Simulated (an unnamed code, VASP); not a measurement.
# CaSe in two plane-wave programs

Wanted: the spread between two codes on one cell, functional and k mesh. The cell is taken from a series of runs on this material, whose earlier steps may have relaxed, scaled, displaced or heated it; both programs get it as it stands.

Method: plane waves, with VASP 6.6.1 beside it; PBE, in the unnamed code.

## 1. Starting point

Symmetry: Fm-3m, No. 225, cubic system. The conventional cell has a = 5.959 Å, b = 5.959 Å, c = 5.959 Å, α = 90.00°, β = 90.00°, γ = 90.00°. Nearest to Ca lie 6 Se at 2.98 Å. Nearest to Se lie 6 Ca at 2.98 Å. Farther neighbours and most contacts between anions are not listed.

## 2. The unnamed code: relaxation of cell and atoms, PBE

The unnamed code runs on its default PAW (the set named soft_2) files.

The relaxed volume is the usual yardstick between codes: in a stiff, nearly cubic crystal its relative difference is about their pressure difference at one cell divided by the bulk modulus.

File input.yaml:

```yaml
crystal:
  lattice:
    - [0.0, 2.9793658637, 2.9793658637]
    - [2.9793658637, 0.0, 2.9793658637]
    - [2.9793658637, 2.9793658637, 0.0]
  atoms:
    - { symbol: Ca, position: [0.0, 0.0, 0.0] }
    - { symbol: Se, position: [0.5, 0.5, 0.5] }
kpoints:
  mp_grid: { grid: [8, 8, 8] }
hamiltonian:
  xc: pbe
scf:
  occupations: { method: fixed }
output:
  forces: true
  stress: true
  eigenvalues: true
relax:
  adjacent_minimum: "off"
  f_tol: 0.001
  max_steps: 60
  cell: { stress_tol: 0.01 }
```

Started as:

```bash
$ dft run input.yaml --threads 4 --pin off --max-ram 8192MiB --backend cpu --events-out ev --progress --plain --runs-dir out
```

Numbers of over 12 decimals in the logs are rounded to 6 here.

What it wrote:

```text
Engine: dft, aarch64-unknown-linux-gnu
Pseudopotentials: kind: paw
Pseudopotential: Ca, paw, valence charge 10, recommended cutoff 420 eV (normal), Ca.paw
Pseudopotential: Se, paw, valence charge 16, recommended cutoff 420 eV (normal), Se.paw
Functional definition: PBE
  parameter kappa = 0.804
  parameter beta = 0.066725
  exchange = pbe_x(kappa = kappa, mu = beta*pi^2/3)
  correlation = pbe_c(beta = beta)
Crystal: 2 atoms, lattice volume = 52.893 Å³
Basis set: ecut = 420 eV, 1037 PW (Γ), exchange–correlation on 60×60×60 points (8 copies of the dense FFT grid, shifted against one another)
Bands: 17, of which v1, the nominal top of the filled ones, is band 13 counted from 1 (12 counted from 0)
Symmetry: 48 space group operations
Space group: Fm-3m (ITA 225), of the structure as read, at distance tolerance 3.8e-5 Å
k-points: 29 of 512
Non-local potential: Ca, projectors of the file, l = 0: 3, l = 1: 2, l = 2: 2
Non-local potential: Se, projectors of the file, l = 0: 2, l = 1: 2, l = 2: 3, l = 3: 1
PAW form: soft (Blöchl's): semilocal exchange-correlation on the pseudo side does not see the compensation charge
PAW one-centre angular grid: Ca, 110 points (default); XC on 64 Gauss nodes
PAW one-centre angular grid: Se, 590 points (default); XC on 64 Gauss nodes
Initial density: superposition of atomic densities (neutral atoms: chi_scale 0, normalization atom), corrected by the library's trained network
Initial wavefunctions: pseudopotential atomic-orbital guess
Functional: x = pbe(κ = 0.804, μ = 0.219515), c = pbe(β = 0.066725)
SCF iter   1: F=—  HF=-7290.003226 eV  |F-HF|=—  |Δ(HF+E_count)|=         —  Δρ=5.42e-4  dr2=1.55e-4  ethr=1.77e-3  ⟨swp⟩=4.1  Hψ=2372  notcnv=0  defer=11
preconditioner: auto → none  [insulator: Δε(μ)=2.073 eV  Ē_g=8.807 eV  n_scr=14 (ndim 8)  ℏωp=14.4 eV  f_vac=0.000  ε∞_Penn≈3.7]
SCF iter   2: F=—  HF=-7290.003051 eV  |F-HF|=—  |Δ(HF+E_count)|=   1.75e-4  Δρ=3.87e-4  dr2=1.55e-4  ethr=5.97e-7  ⟨swp⟩=2.0  Hψ=1164  notcnv=0  defer=51
SCF iter   3: F=—  HF=-7290.003023 eV  |F-HF|=—  |Δ(HF+E_count)|=   2.80e-5  Δρ=1.22e-4  dr2=4.41e-6  ethr=5.97e-7  ⟨swp⟩=2.0  Hψ=680  notcnv=0  defer=53
SCF iter   4: F=—  HF=-7290.003035 eV  |F-HF|=—  |Δ(HF+E_count)|=   1.21e-5  Δρ=7.14e-5  dr2=2.18e-6  ethr=1.70e-8  ⟨swp⟩=2.2  Hψ=854  notcnv=0  defer=1
SCF iter   5: F=—  HF=-7290.003037 eV  |F-HF|=—  |Δ(HF+E_count)|=   1.90e-6  Δρ=2.13e-5  dr2=2.74e-7  ethr=8.38e-9  ⟨swp⟩=2.0  Hψ=585  notcnv=0  defer=1
SCF iter   6: F=-7290.003037 eV  HF=-7290.003037 eV  |F-HF|=2.74e-8  |Δ(HF+E_count)|=   3.25e-8  Δρ=4.82e-6  dr2=2.32e-8  ethr=3.85e-10  ⟨swp⟩=6.2  Hψ=2728  notcnv=0
SCF 1 converged in 6 iterations: F = -7290.003037 eV  dr2 = 2.32e-8
  greatest PAW one-centre occupation: 1.000 electrons in one spin orbital (limit 2), on the Se atom at site 1 (counted from 0), in its partial waves of l = 2
relax step   1: F+E_penalty+E_count = -7290.00303662 eV  Δ(F+E_penalty+E_count) = +0.000e0 eV  max|allowed force component| = 2.419e-29 eV/Å  Δτ_max = 0.0000 Å  P = -0.015 GPa  Ω = 52.893 Å³  (6 SCF iters, dr2 threshold 1.00e-7 eV, accepted)
[...]
relax step   2: F+E_penalty+E_count = -7290.00303820 eV  Δ(F+E_penalty+E_count) = -1.573e-6 eV  max|allowed force component| = 1.874e-30 eV/Å  Δτ_max = 0.0000 Å  P = +0.005 GPa  Ω = 52.872 Å³  energy of the carried Pulay correction = +8.930e-7 eV  (4 SCF iters, dr2 threshold 5.33e-10 eV, accepted)
[...]
relax step   3: F+E_penalty+E_count = -7290.00303592 eV  Δ(F+E_penalty+E_count) = +2.274e-6 eV  max|allowed force component| = 6.409e-31 eV/Å  Δτ_max = 0.0000 Å  P = +0.005 GPa  Ω = 52.872 Å³  stress off target by 4.67e-3 GPa  SCF on the basis re-selected at this cell (its energy is not comparable with the rows above)  (5 SCF iters)
basis re-selected at this cell: Δ(F+E_penalty+E_count) = +2.274e-6 eV, ΔP = +0.000 GPa vs the last step (what re-selecting the basis moved, of the pressure what is left beyond the Pulay correction that the steps carried, after the strain that the cell walked since its last selection, with what the two solves' SCF thresholds leave and, on support functions, any second-order correction that the steps lacked; it is no m [...]
SCF converged after 5 iterations
Free energy (F): -7290.003036 eV
Harris-Foulkes:  -7290.003036 eV  (|F-HF|=1.82e-12)
Internal energy: -7290.003036 eV  (E = F + TS)
E sigma→0 (E₀):  -7290.003036 eV
Fermi energy:    6.830708 eV
--- Per-component energies (eV) ---
  E_band       = -517.250549
  E_kinetic    = 398.061635
  E_local      = -3231.672549  (includes V_loc(G=0)·N_el)
  E_nonlocal   = -533.225631
  E_hartree    = 1482.748240
  E_xc         = -243.017124
  E_vxc        = -271.451826  (∫ρ·V_xc dr)
  E_paw        = -2769.061032  (= ΣΔE_a)
  E_vpaw       = 155.541921  (= ΣTr[D̂ρ^β])
  E_aug_tail   = -0.000591  (compensation charges beyond the density's cutoff)
  E_ewald      = -2393.835984
  E_smearing   = -0.000000  (= −TS)
  E_closure    = 0.000000  (closes the sum)
  Σ components = -7290.003036   (vs F -7290.003036, Δ=0.00e0)
--- Forces (eV/Å), atoms counted from 1 ---
  atom   1  Ca    -0.00000000    -0.00000000     0.00000000
  atom   2  Se     0.00000000    -0.00000000     0.00000000
  max |Σ_I F_I| component: 8.22e-31 eV/Å
--- Stress (GPa, compression-positive) ---
        0.004669      -0.000000      -0.000000
       -0.000000       0.004669      -0.000000
       -0.000000      -0.000000       0.004669
  P = ⅓ Tr σ = 0.0047 GPa (0.047 kbar)
--- Band table (eV; the first three rows and the last of 29) ---
  k-point 0: bands = [... 9 lower, -4.8930, 6.8307, 6.8307, 6.8307, 10.0626, 10.5482, 10.5482, 10.5482]
  k-point 1: bands = [... 9 lower, -4.8058, 6.0814, 6.6029, 6.6029, 10.4119, 10.7529, 10.7529, 11.0667]
  k-point 2: bands = [... 9 lower, -4.5847, 4.8773, 6.1620, 6.1620, 10.5422, 11.2532, 11.2532, 12.4398]
  k-point 28: bands = [... 9 lower, -4.2590, 4.9013, 4.9013, 5.2077, 11.2148, 11.2148, 12.0196, 12.4833]
--- Relaxed structure (2 steps of the walk, 2 accepted, 1 SCFs on fresh bases) ---
  F+E_penalty+E_count = -7290.00303592 eV   max|allowed force component| = 6.409e-31 eV/Å   (the final SCF, on the basis selected at the relaxed cell)
  cell:  # Å, volume = 52.8721 Å³
    - [0, 2.978966, 2.978966]
    - [2.978966, 0, 2.978966]
    - [2.978966, 2.978966, 0]
  atoms:
    - { symbol: Ca, position: [0, 0, 0] }
    - { symbol: Se, position: [0.5, 0.5, 0.5] }
```

Run time: 1.2 s. Hardware: 4 threads of Arm Neoverse V2, shared host; peak memory 0.34 GiB.

In the SCF lines HF is the Harris–Foulkes energy and dr2 the Hartree energy of the density residual, in eV; the loop may stop once dr2 is under the threshold and the program's other checks hold. Hψ counts applications of the Hamiltonian.

## 3. VASP: relaxation of cell and atoms, PBE

The same cell, functional and mesh now go to VASP, with its own data sets.

Lines of VASP's logs that name or quote its potential files are left out.

File INCAR:

```
SYSTEM = CaSe
PREC = Accurate
ENCUT = 500
EDIFF = 1E-07
NELM = 120
ISMEAR = 0
SIGMA = 0.01
LREAL = .FALSE.
ALGO = Normal
GGA = PE
NBANDS = 14
LORBIT = 11
LWAVE = .FALSE.
LCHARG = .FALSE.
ISIF = 3
IBRION = 2
NSW = 80
EDIFFG = -0.005
LASPH = .TRUE.
GGA_COMPAT = .FALSE.
NELMIN = 4
EFERMI = MIDGAP
```

File POSCAR:

```
CaSe
1.0
    0.0000000000      2.9793660000      2.9793660000
    2.9793660000      0.0000000000      2.9793660000
    2.9793660000      2.9793660000      0.0000000000
Ca Se
1 1
Direct
    0.0000000000      0.0000000000      0.0000000000
    0.5000000000      0.5000000000      0.5000000000
```

File KPOINTS:

```
Automatic mesh
0
Gamma
8 8 8
0 0 0
```

The projector-augmented-wave data sets are Ca_sv and Se (PBE family, release 64).

Started as:

```bash
$ mpirun -np 1 vasp_std
```

What it wrote:

```text
[banner, memory and clock lines left out]
running    1 mpi-ranks, on    1 nodes
 distrk:  each k-point on    1 cores,    1 groups
 distr:  one band on    1 cores,    1 groups

 POSCAR found type information on POSCAR CaSe
 POSCAR found :  2 types and       2 ions
 LDA part: xc-table for (Slater+PW92), standard interpolation
 POSCAR, INCAR and KPOINTS ok, starting setup
 FFT: planning ... GRIDC
 FFT: planning ... GRID_SOFT
 FFT: planning ... GRID
 WAVECAR not read
 entering main loop
       N       E                     dE             d eps       ncg     rms          rms(c)
DAV:   1     0.107459363611E+03    0.10746E+03   -0.73427E+03   812   0.102E+03
DAV:   2    -0.481103394941E+01   -0.11227E+03   -0.10688E+03   962   0.250E+02
DAV:   3    -0.939064043237E+01   -0.45796E+01   -0.45396E+01  1090   0.489E+01
DAV:   4    -0.962792435364E+01   -0.23728E+00   -0.23710E+00  1150   0.936E+00
DAV:   5    -0.963021029209E+01   -0.22859E-02   -0.22857E-02  1036   0.102E+00    0.427E+00
DAV:   6    -0.948813537520E+01    0.14207E+00   -0.23489E-01   962   0.247E+00    0.254E+00
DAV:   7    -0.948147405548E+01    0.66613E-02   -0.10868E-01  1106   0.209E+00    0.804E-01
DAV:   8    -0.948536439655E+01   -0.38903E-02   -0.11817E-02   854   0.873E-01    0.929E-02
DAV:   9    -0.948556182827E+01   -0.19743E-03   -0.67501E-04  1072   0.250E-01    0.560E-02
DAV:  10    -0.948567261101E+01   -0.11078E-03   -0.14514E-04   914   0.805E-02    0.180E-02
DAV:  11    -0.948568881648E+01   -0.16205E-04   -0.64781E-05   950   0.743E-02    0.797E-03
DAV:  12    -0.948568778549E+01    0.10310E-05   -0.30555E-06   964   0.144E-02    0.402E-03
DAV:  13    -0.948568731281E+01    0.47267E-06   -0.11549E-06  1010   0.708E-03    0.193E-03
DAV:  14    -0.948568733785E+01   -0.25038E-07   -0.26934E-08   478   0.120E-03
   1 F= -.94856873E+01 E0= -.94856873E+01  d E =-.948569E+01
 curvature:   0.00 expect dE= 0.000E+00 dE for cont linesearch  0.000E+00
 trial: gam= 0.00000 g(F)=  0.191E-60 g(S)=  0.159E-03 ort = 0.000E+00 (trialstep = 0.100E+01)
 search vector abs. value=  0.159E-03
 bond charge predicted
       N       E                     dE             d eps       ncg     rms          rms(c)
DAV:   1    -0.948673782242E+01   -0.10505E-02   -0.26908E-02  1010   0.153E+00    0.184E-01
DAV:   2    -0.948598889460E+01    0.74893E-03   -0.18963E-03  1002   0.387E-01    0.943E-02
DAV:   3    -0.948575215104E+01    0.23674E-03   -0.12153E-03  1390   0.269E-01    0.345E-02
DAV:   4    -0.948575229619E+01   -0.14515E-06   -0.29490E-05   920   0.580E-02    0.184E-02
DAV:   5    -0.948575474973E+01   -0.24535E-05   -0.13916E-05  1390   0.235E-02    0.127E-03
DAV:   6    -0.948575517930E+01   -0.42957E-06   -0.32686E-07   962   0.619E-03    0.931E-04
DAV:   7    -0.948575522068E+01   -0.41377E-07   -0.14352E-08   574   0.796E-04
   2 F= -.94857552E+01 E0= -.94857552E+01  d E =-.678828E-04
 trial-energy change:   -0.000068  1 .order   -0.000068   -0.000159    0.000022
 step:   0.8752(harm=  0.8767)  dis= 0.00000  next Energy=    -9.485757 (dE=-0.693E-04)
 reached required accuracy - stopping structural energy minimisation
```

From OUTCAR (step 3):

```text
ion  position               nearest neighbor table
   1  0.000  0.000  0.000-   2 2.98   2 2.98   2 2.98   2 2.98   2 2.98   2 2.98
   2  0.500  0.500  0.500-   1 2.98   1 2.98   1 2.98   1 2.98   1 2.98   1 2.98

  LATTYP: Found a face centered cubic cell.
 ALAT       =     5.9587320000

 Subroutine GETGRP returns: Found 48 space group operations
 (whereof 48 operations were pure point group operations)

The static configuration has the point symmetry O_h .

 Found     29 irreducible k-points:

   k-points           NKPTS =     29   k-points in BZ     NKDIM =     29   number of bands    NBANDS=     14

   dimension x,y,z NGX =    32 NGY =   32 NGZ =   32
   dimension x,y,z NGXF=    64 NGYF=   64 NGZF=   64

   ENCUT  =  500.0 eV  36.75 Ry    6.06 a.u.   7.68  7.68  7.68*2*pi/ulx,y,z

   NELECT =      16.0000    total number of electrons

 k-points in reciprocal lattice and weights: Automatic mesh
   0.00000000  0.00000000  0.00000000       0.002
   0.12500000  0.00000000  0.00000000       0.016
   0.25000000  0.00000000  0.00000000       0.016
   0.37500000  0.00000000  0.00000000       0.016
   0.50000000  0.00000000  0.00000000       0.008
   0.12500000  0.12500000  0.00000000       0.012
   0.25000000  0.12500000  0.00000000       0.047
   0.37500000  0.12500000  0.00000000       0.047
   0.50000000  0.12500000  0.00000000       0.047
[...]
-0.37500000  0.50000000  0.12500000       0.023
  -0.25000000  0.50000000  0.25000000       0.012

 average (electrostatic) potential at core
       1 -46.4286       2 -54.2889

 E-fermi :   3.3148

 k-point     1 :       0.0000    0.0000    0.0000
  band No.  band energies     occupation
    ...
      4     -18.5428      2.00000
      5      -9.4387      2.00000
      6       2.2736      2.00000
      7       2.2736      2.00000
      8       2.2736      2.00000
      9       5.4807      0.00000
     10       5.9868      0.00000
     11       5.9868      0.00000
     12       5.9868      0.00000
     13       6.5310      0.00000
    ...

 k-point     2 :       0.1250    0.0000    0.0000
  band No.  band energies     occupation
    ...
      4     -18.5438      2.00000
      5      -9.3518      2.00000
      6       1.5249      2.00000
      7       2.0461      2.00000
      8       2.0461      2.00000
      9       5.8425      0.00000
     10       6.1912      0.00000
     11       6.1912      0.00000
     12       6.4919      0.00000
     13       6.9191      0.00000
    ...

 k-point     3 :       0.2500    0.0000    0.0000
  band No.  band energies     occupation
    ...
      4     -18.5463      2.00000
      5      -9.1316      2.00000
      6       0.3234      2.00000
      7       1.6059      2.00000
      8       1.6059      2.00000
      9       5.9768      0.00000
     10       6.6906      0.00000
     11       6.6906      0.00000
     12       7.8678      0.00000
     13       7.8725      0.00000
    ...

  Total       -0.0065904     -0.0065904     -0.0065904      0.0000000     -0.0000000      0.0000000
  in kB       -0.1989523     -0.1989523     -0.1989523      0.0000000     -0.0000000      0.0000000
  external PRESSURE =      -0.1989523 kB  Pullay stress =       0.0000000 kB

  energy-cutoff  :      500.00
  volume of cell :       53.07
      direct lattice vectors                 reciprocal lattice vectors
     0.000000000  2.982734204  2.982734204    -0.167631430  0.167631430  0.167631430
     2.982734204  0.000000000  2.982734204     0.167631430 -0.167631430  0.167631430
     2.982734204  2.982734204  0.000000000     0.167631430  0.167631430 -0.167631430

 POSITION                                       TOTAL-FORCE (eV/Angst)
 -----------------------------------------------------------------------------------
      5.96547      2.98273      2.98273         0.000000     -0.000000      0.000000
      2.98273      2.98273      2.98273        -0.000000      0.000000     -0.000000
 -----------------------------------------------------------------------------------
    total drift:                                0.000000     -0.000000     -0.000000

  FREE ENERGIE OF THE ION-ELECTRON SYSTEM (eV)
  ---------------------------------------------------
  free  energy   TOTEN  =        -9.4857552207 eV

  energy  without entropy=       -9.4857552207  energy(sigma->0) =       -9.48575522

 reached required accuracy - stopping structural energy minimisation

 total charge
# of ion       s       p       d       tot
------------------------------------------
    1        2.031   5.850   0.231   8.112
    2        1.430   2.483   0.005   3.918
--------------------------------------------------
tot          3.462   8.333   0.235  12.030

[... 3 further parts left out ...]
```

CONTCAR:

```
CaSe
   1.00000000000000
     0.0000000000000000    2.9827342043392173    2.9827342043392173
     2.9827342043392173    0.0000000000000000    2.9827342043392173
     2.9827342043392173    2.9827342043392173    0.0000000000000000
  Ca              Se
     1     1
Direct
     0.0000000000000000    1.0000000000000000    1.0000000000000000
     0.5000000000000000    0.5000000000000000    0.5000000000000000
```

The run keeps the 48 symmetry operations of its start, so it cannot find a distortion of lower symmetry.

## 4. Comparison

Known differences besides the potentials themselves: fixed occupations in the unnamed code, narrow Gaussian smearing in VASP; the data sets hold 26 valence electrons in the unnamed code (on its default PAW (the set named soft_2) files) and 16 in VASP; the cutoff is 420 eV in the unnamed code and 500 eV in VASP; the unnamed code adds a Pulay correction to the stress that steers its cell, VASP none. Total energies have different zeros and are not compared.

Compared:

```csv
quantity,unnamed code,VASP,difference
volume (Å³),52.87,53.07,-0.38 %
"edge a after relaxation, in the typed setting (Å)",4.213,4.218,-0.13 %
```

## 5. What came out

```json
{
  "difference in volume (relaxation of cell and atoms, PBE)": "-0.38 %"
}
```

**Reading.** The difference in volume is -0.38 % (relaxation of cell and atoms, PBE), within the 1.2 % picked in this series as the mark of a large difference, as far as the stopping tolerances let one tell. The data sets hold unlike numbers of valence electrons (26 in the unnamed code and 16 in VASP), so part of the differences may come from the potentials. 2 further pairs of this series are not shown here. Such differences can come from data sets, numerical settings and the points named under the comparisons, not from the functional's error against experiment.

[Lines on the potential files, build, host, timing and source positions are cut from VASP's logs without a mark.]

[Logs are printed without paths, hosts, clocks, repeated set-up lines and the standing remarks that a program may print on its own settings, such as how far it seeks lower states.]

[Hosts, paths, dates, database ids (printed as entryN), source tags and the programs' standing remarks are cut or masked in the printed files.]

[VASP runs that did not converge can be left out without a line of their own.]
